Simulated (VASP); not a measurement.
# Rb2NiO2 (I4/mmm) in VASP: a series of runs, part 2 of 3

VASP 6.6.1. Earlier steps stand in the parts before.

## (3) Single point, PBEsol

This run uses another cell than the first one, of 19.62 Å³/atom.

Input file INCAR:

```
ALGO = Normal
EDIFF = 1E-6
ENCUT = 520
GGA = PS
ISIF = 2
ISMEAR = 0
LASPH = True
LCHARG = False
LREAL = False
LWAVE = False
NBANDS = 28
NELM = 100
PREC = Accurate
SIGMA = 0.02
```

Input file KPOINTS:

```
k-points
0
Gamma
  10 10 10
```

Input file POSCAR:

```
Rb2NiO2
1.0
   -1.9808674715      1.9808674715      6.2507162220
    1.9808674715     -1.9808674715      6.2507162220
    1.9808674715      1.9808674715     -6.2507162220
Rb Ni O
2 1 2
Direct
    0.3451000000      0.3451000000      0.0000000000
    0.6549000000      0.6549000000      0.0000000000
    0.0000000000      0.0000000000      0.0000000000
    0.1273000000      0.1273000000      0.0000000000
    0.8727000000      0.8727000000      0.0000000000
```

Potentials or basis: VASP PAW PBE potentials, release 64 (Rb_sv, Ni, O).

Launch:

```
$ cat potpaw_PBE.64/Rb_sv/POTCAR potpaw_PBE.64/Ni/POTCAR potpaw_PBE.64/O/POTCAR > POTCAR
$ mpirun -np 1 vasp_std > vasp.out
```

OUTCAR:

```text
EDIFF = 1E-6
   ENCUT = 520
   GGA = PS
   ISIF = 2
   ISMEAR = 0
   LASPH = True
   LREAL = False
   NELM = 100
   PREC = Accurate

 ion  position               nearest neighbor table
   1  0.345  0.345  0.000-   4 2.72   5 2.82   5 2.82   5 2.82   5 2.82   3 3.41   3 3.41   3 3.41
                             3 3.41   2 3.67   2 3.67   2 3.67   2 3.67   2 3.87   3 4.31   2 5.54
   2  0.655  0.655  0.000-   5 2.72   4 2.82   4 2.82   4 2.82   4 2.82   3 3.41   3 3.41   3 3.41
                             3 3.41   1 3.67   1 3.67   1 3.67   1 3.67   1 3.87   3 4.31   1 5.54
   3  0.000  0.000  0.000-   4 1.59   5 1.59   2 3.41   1 3.41   2 3.41   1 3.41   1 3.41   2 3.41
                             2 3.41   1 3.41   1 4.31   2 4.31
   4  0.127  0.127  0.000-   3 1.59   1 2.72   2 2.82   2 2.82   2 2.82   2 2.82
   5  0.873  0.873  0.000-   3 1.59   2 2.72   1 2.82   1 2.82   1 2.82   1 2.82

  LATTYP: Found a body centered tetragonal cell.
 ALAT       =     3.9617349430
 C/A-ratio  =     3.1555448872

  Lattice vectors:

 A1 = (  -1.9808674715,   1.9808674715,   6.2507162220)
 A2 = (   1.9808674715,  -1.9808674715,   6.2507162220)
 A3 = (   1.9808674715,   1.9808674715,  -6.2507162220)

Analysis of symmetry for initial positions (statically):
=====================================================================
 Subroutine PRICEL returns:
 Original cell was already a primitive cell.

 Routine SETGRP: Setting up the symmetry group for a
 body centered tetragonal supercell.

 Subroutine GETGRP returns: Found 16 space group operations
 (whereof 16 operations were pure point group operations)
 out of a pool of 16 trial point group operations.

The static configuration has the point symmetry D_4h.

Analysis of symmetry for dynamics (positions and initial velocities):
=====================================================================
 Subroutine PRICEL returns:
 Original cell was already a primitive cell.

 Routine SETGRP: Setting up the symmetry group for a
 body centered tetragonal supercell.

 Subroutine GETGRP returns: Found 16 space group operations
 (whereof 16 operations were pure point group operations)
 out of a pool of 16 trial point group operations.

The dynamic configuration has the point symmetry D_4h.

 Subroutine INISYM returns: Found 16 space group operations
 (whereof 16 operations are pure point group operations),
 and found     1 'primitive' translations

----------------------------------------------------------------------------------------

                                     Primitive cell

  volume of cell :      98.1071

  direct lattice vectors                    reciprocal lattice vectors
    -1.980867472  1.980867472  6.250716222     0.000000000  0.252414665  0.079990833
     1.980867472 -1.980867472  6.250716222     0.252414665  0.000000000  0.079990833
     1.980867472  1.980867472 -6.250716222     0.252414665  0.252414665  0.000000000

  length of vectors
     6.849753657  6.849753657  6.849753657     0.264786134  0.264786134  0.356968243

  position of ions in fractional coordinates (direct lattice)
     0.345100000  0.345100000  0.000000000
     0.654900000  0.654900000  0.000000000
     0.000000000  0.000000000  0.000000000
[... 39 lines left out ...]
  0.000000  0.000000  0.000000      1.000000
  0.100000  0.000000 -0.000000      8.000000
  0.200000  0.000000 -0.000000      8.000000
  0.300000  0.000000 -0.000000      8.000000
  0.400000  0.000000 -0.000000      8.000000
  0.500000  0.000000  0.000000      4.000000
[... 16 lines left out ...]
  0.300000  0.300000 -0.000000      8.000000
  0.400000  0.300000  0.000000     16.000000
 [... further k-points ...]
   k-points           NKPTS =    102   k-points in BZ     NKDIM =    102   number of bands    NBANDS=     28
   number of dos      NEDOS =    301   number of ions     NIONS =      5
   total plane-waves  NPLWV = 157464
   dimension x,y,z NGX =    54 NGY =   54 NGZ =   54
   dimension x,y,z NGXF=   108 NGYF=  108 NGZF=  108
   ions per type =               2   1   2
   NGX,Y,Z   is equivalent  to a cutoff of  13.11, 13.11, 13.11 a.u.
   NGXF,Y,Z  is equivalent  to a cutoff of  26.21, 26.21, 26.21 a.u.
 SYSTEM =  unknown system
   PREC   = accura    normal or accurate (medium, high low for compatibility)
   ISTART =      0    job   : 0-new  1-cont  2-samecut
   ICHARG =      2    charge: 1-file 2-atom 10-const
   ISPIN  =      1    spin polarized calculation?
   LNONCOLLINEAR =      F non collinear calculations
   LSORBIT =      F    spin-orbit coupling
   LASPH  =      T    aspherical Exc in radial PAW
   ENCUT  =  520.0 eV  38.22 Ry    6.18 a.u.  12.74 12.74 12.74*2*pi/ulx,y,z
   NELM   =    100;   NELMIN=  2; NELMDL= -5     # of ELM steps
   EDIFF  = 0.1E-05   stopping-criterion for ELM
   LREAL  =      F    real-space projection
   EDIFFG = 0.1E-04   stopping-criterion for IOM
   NSW    =      0    number of steps for IOM
   IBRION =     -1    ionic relax: 0-MD 1-quasi-New 2-CG
   NFREE  =      0    steps in history (QN), initial steepest desc. (CG)
   ISIF   =      2    stress and relaxation
   ISYM   =      2    0-nonsym 1-usesym 2-fastsym
   POTIM  = 0.5000    time-step for ionic-motion
   TEBEG  =    0.0;   TEEND  =   0.0 temperature during run
   PSTRESS=    0.0 pullay stress
   NELECT =      40.0000    total number of electrons
   NUPDOWN=      -1.0000    fix difference up-down
   EMIN   =  10.00;   EMAX   =-10.00  energy-range for DOS
   EFERMI =   0.00;   METHOD = LEGACY
   ISMEAR =     0;   SIGMA  =   0.02  broadening in eV -4-tet -1-fermi 0-gaus
   EFERMI_NEDOS =   21; number of points for ismear=-14 and -15
   IALGO  =     38    algorithm
   IMIX   =      4    mixing-type and parameters
     AMIX     =   0.40;   BMIX     =  1.00
     AMIX_MAG =   1.60;   BMIX_MAG =  1.00
  volume/ion in A,a.u.               =      19.62       132.41
  Fermi-wavevector in a.u.,A,eV,Ry     =   1.213933  2.294000 20.049990  1.473633
  Thomas-Fermi vector in A             =   2.349369
   LORBIT       =      0    0 simple, 1 ext, 2 COOP (PROOUT), +10 PAW based schemes
   GGA     = PS    functional components
   LHFCALC =     F    Hartree Fock is set to
   AEXX    =    0.0000 exact exchange contribution
   IVDW    =     0    specifies the selected vdW correction
   LEPSILON=     F    determine dielectric tensor
   LRPA    =     F    only Hartree local field effects (RPA)
 non-spin polarized calculation
 Gauss-broadening in eV      SIGMA  =   0.02
  energy-cutoff  :      520.00
  volume of cell :       98.11
 maximum number of plane-waves:      2719
 NGX is ok and might be reduce to    54
   NGX = 25   NGY = 25   NGZ = 25

 number of electron      39.9999998 magnetization

 Free energy of the ion-electron system (eV)
  ---------------------------------------------------
  ext. energy  EPLUGINS =         0.00000000
  ---------------------------------------------------
  free energy    TOTEN  =       -23.13416278 eV

  energy without entropy =      -23.13232204  energy(sigma->0) =      -23.13324241

 E-fermi :   1.9804     XC(G=0):  -9.3609

 val. band max:        1.9794903021   @ k =  -0.1000  -0.3000   0.1000
 cond. band min:       1.9836573457   @ k =  -0.1000  -0.4000   0.1000
 fundamental gap:      0.0041670436
 Fermi energy:         1.9803885806

 k-point     1 :       0.0000    0.0000    0.0000
  band No.  band energies     occupation
      1     -24.4292      2.00000
      2     -24.2392      2.00000
      3     -16.3630      2.00000
      4     -15.6492      2.00000
      5      -9.1781      2.00000
      6      -8.5467      2.00000
[... 733 lines left out ...]
     27       9.2942      0.00000
     28       9.8991      0.00000

 [... further k-points ...]

------------------------ aborting loop because EDIFF is reached ----------------------------------------

  FORCE on cell =-STRESS in cart. coord.  units (eV):
  Direction    XX          YY          ZZ          XY          YZ          ZX
  --------------------------------------------------------------------------------------
  -------------------------------------------------------------------------------------
  Total        1.6073620      1.6073620     13.0193713      0.0000000     -0.0000000      0.0000000
  in kB       26.2496596     26.2496596    212.6179766      0.0000000     -0.0000000      0.0000000
  external PRESSURE =      88.3724319 kB  Pullay stress =       0.0000000 kB

 VOLUME and BASIS-vectors are now :
 -----------------------------------------------------------------------------
  energy-cutoff  :      520.00
  volume of cell :       98.11
      direct lattice vectors                 reciprocal lattice vectors
    -1.980867472  1.980867472  6.250716222     0.000000000  0.252414665  0.079990833
     1.980867472 -1.980867472  6.250716222     0.252414665  0.000000000  0.079990833
     1.980867472  1.980867472 -6.250716222     0.252414665  0.252414665  0.000000000

 POSITION                                       TOTAL-FORCE (eV/Angst)
 -----------------------------------------------------------------------------------
      0.00000      0.00000      4.31424        -0.000000     -0.000000      0.264461
      0.00000      0.00000      8.18719        -0.000000     -0.000000     -0.264461
      0.00000      0.00000      0.00000        -0.000000     -0.000000     -0.000000
      0.00000      0.00000      1.59143         0.000000      0.000000      3.288744
      0.00000      0.00000     10.91000        -0.000000     -0.000000     -3.288744
 -----------------------------------------------------------------------------------
    total drift:                                0.000000      0.000000     -0.000000

  FREE ENERGIE OF THE ION-ELECTRON SYSTEM (eV)
  ---------------------------------------------------
  free  energy   TOTEN  =       -23.1341627774 eV

  energy  without entropy=      -23.1323220432  energy(sigma->0) =      -23.13324241
```

OSZICAR:

```text
N       E                     dE             d eps       ncg     rms          rms(c)
DAV:   1     0.339378607094E+03    0.33938E+03   -0.18739E+04  5712   0.140E+03
DAV:   2     0.101639286171E+02   -0.32921E+03   -0.31077E+03  6324   0.336E+02
DAV:   3    -0.286224290328E+02   -0.38786E+02   -0.38307E+02  7508   0.126E+02
DAV:   4    -0.305543250294E+02   -0.19319E+01   -0.19218E+01  8664   0.228E+01
DAV:   5    -0.306091954636E+02   -0.54870E-01   -0.54860E-01  7888   0.357E+00    0.296E+01
DAV:   6    -0.326592361420E+02   -0.20500E+01   -0.10739E+02  7384   0.112E+02    0.351E+01
DAV:   7    -0.229254159760E+02    0.97338E+01   -0.24667E+01  7564   0.104E+02    0.755E+00
DAV:   8    -0.232121265817E+02   -0.28671E+00   -0.50123E+00  6684   0.116E+01    0.480E+00
DAV:   9    -0.231496306043E+02    0.62496E-01   -0.36125E-01  8648   0.862E+00    0.129E+00
DAV:  10    -0.231400198968E+02    0.96107E-02   -0.14923E-01  8820   0.577E+00    0.921E-01
DAV:  11    -0.231338571863E+02    0.61627E-02   -0.23587E-02  8388   0.199E+00    0.186E-01
DAV:  12    -0.231341412788E+02   -0.28409E-03   -0.39847E-03  8872   0.572E-01    0.103E-01
DAV:  13    -0.231341516455E+02   -0.10367E-04   -0.64760E-04  8164   0.289E-01    0.224E-02
DAV:  14    -0.231341595023E+02   -0.78568E-05   -0.54602E-05  7824   0.486E-02    0.917E-03
DAV:  15    -0.231341625882E+02   -0.30859E-05   -0.90684E-06  6492   0.257E-02    0.564E-03
DAV:  16    -0.231341627774E+02   -0.18924E-06   -0.13427E-06  5456   0.138E-02
   1 F= -.23134163E+02 E0= -.23133242E+02  d E =-.184073E-02
```

Run time: 24 min. Hardware: 1 thread of Intel Xeon 8259CL, shared host; peak memory 0.59 GiB.

Results:

```
Free energy            : -23.1342 eV
Pressure               : 8.8 GPa
Largest force          : 3.289 eV/Å
Band gap on the k mesh : zero (bands 20 and 21 overlap by 0.24 eV)
```

Forces on the atoms (eV/Å):
```
Rb   0.000  0.000  0.264
Rb   0.000  0.000 -0.264
Ni   0.000  0.000  0.000
O    0.000  0.000  3.289
O    0.000  0.000 -3.289
```

Stress tensor (GPa, compression positive):
```
 2.62  0.00  0.00
 0.00  2.62  0.00
 0.00  0.00 21.26
```

Levels at points of the mesh, in eV from the Fermi level:
| k point | band 16 | band 17 | band 18 | band 19 | band 20 | band 21 | band 22 | band 23 | band 24 | band 25 |
| --- | --- | --- | --- | --- | --- | --- | --- | --- | --- | --- |
| (0.00, 0.00, 0.00) | -2.82 | -1.74 | -1.59 | -1.35 | 0.17 | 0.17 | 2.83 | 3.88 | 5.37 | 5.95 |
| (0.50, 0.00, 0.00) | -3.04 | -1.72 | -1.41 | -1.04 | -0.24 | -0.07 | 3.22 | 5.30 | 5.35 | 5.74 |
| (0.50, 0.50, 0.00) | -2.80 | -1.49 | -1.23 | -0.53 | 0.13 | 0.13 | 2.83 | 3.96 | 5.06 | 5.50 |
| (0.50, 0.50, 0.50) | -2.69 | -2.06 | -1.60 | -1.34 | 0.15 | 0.15 | 3.71 | 3.91 | 4.74 | 5.77 |

Caveat: the stress differs along the axes, from 3 to 21 GPa; the PAW data sets were made with another functional, which shifts forces and pressure a little; the run has no spin polarisation.

(Continued in part 3 of 3.)
